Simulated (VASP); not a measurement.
# GdO: equation of state with LDA

GdO:

```
CELL_PARAMETERS angstrom
0.00000 2.62994 2.62994
2.62994 0.00000 2.62994
2.62994 2.62994 0.00000
ATOMIC_POSITIONS crystal
Gd 0.00000 0.00000 0.00000
O 0.75000 0.75000 0.75000
```

- Program: VASP 6.6.1
- Task: equation of state
- Functional: LDA
- Potentials or basis: VASP PAW PBE potentials, release 64 (Gd, O)
- Cutoff: 520 eV
- k mesh: 8 × 8 × 8
- Occupations: fermi-dirac, width 0.05 eV
- Spin: collinear spin, ferromagnetic start
- Starting moments: [7.0, 0.0] μB

| Property | Result |
| --- | --- |
| Equilibrium volume | 18.23 Å³/atom |
| Bulk modulus | 104 GPa |
| Pressure derivative of the bulk modulus | 3.4 (rough: it moves with the points fitted) |

Energy against volume, from the lowest point:
| volume (Å³/atom) | energy (meV/atom) |
| --- | --- |
| 17.463 | 11.18 |
| 17.826 | 2.95 |
| 18.190 | 0.00 |
| 18.554 | 1.73 |
| 18.918 | 7.91 |

All runs of the series together: 4.3 min on 1 thread of Intel(R) Xeon(R) Platinum 8488C (Sapphire Rapids), on a shared host.

Caveat: the fit is doubtful: noisy points or a state that changes with volume; the PAW data sets were made with another functional, which shifts forces and pressure a little; without U or exact exchange the f levels are misplaced, which can close gaps and shift moments and volumes. The state reached can hang on the start; a lower one may exist.
